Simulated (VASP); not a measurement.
Runs of VASP 6.6.1 on TlPb. The cell holds a slab with vacuum, 4 atoms: a = 3.486 Å, b = 3.486 Å, c = 23.720 Å, α = 90.00°, β = 90.00°, γ = 120.00°. 

```csv
task,level,cell,smearing,atoms held fixed (from 0),gap on the mesh (eV),largest force (eV/Å)
single point,PBE,"the (0 0 1) slab of TlPb, cut from the database cell, not relaxed",fermi-dirac 0.05 eV,-,none,(a)
relaxation of the atoms,PBE+D3,"atoms relaxed from: the (0 0 1) slab of TlPb, cut from the database cell, not relaxed",gaussian 0.05 eV,"[0, 2]",none,-
relaxation of the atoms,PBE,"atoms relaxed from: the (0 0 1) slab of TlPb, cut from the database cell, not relaxed",gaussian 0.05 eV,"[0, 2]",none,-
work function,PBE,"the (0 0 1) slab of TlPb, cut from the database cell, not relaxed",gaussian 0.05 eV,-,none,0.10
```

Alike in all rows: potentials or basis VASP PAW PBE potentials, release 64 (Tl_d, Pb_d); no spin polarisation; k mesh 9 × 9 × 1; cutoff (eV) 520.

Task: Fill in the values left out.

Result: (a) 0.08.

A k mesh can miss the band edges, and the runs leave out spin-orbit coupling on Pb, Tl.

A gap of «none» marks a metal or a gap under the smearing width.

Cost: 4 timed runs behind this took 2.9 to 12 min of wall time each, on one MPI rank of Intel Xeon Platinum 8259CL (Skylake/Cascade Lake). Among them: PBE single point, 3.3 min; PBE relaxation, 11 min; PBE+D3 relaxation, 12 min. Launch command: `mpirun -np 1 vasp_std > vasp.out`. This isn't a like-for-like benchmark. The hosts were shared, so the times are rough.
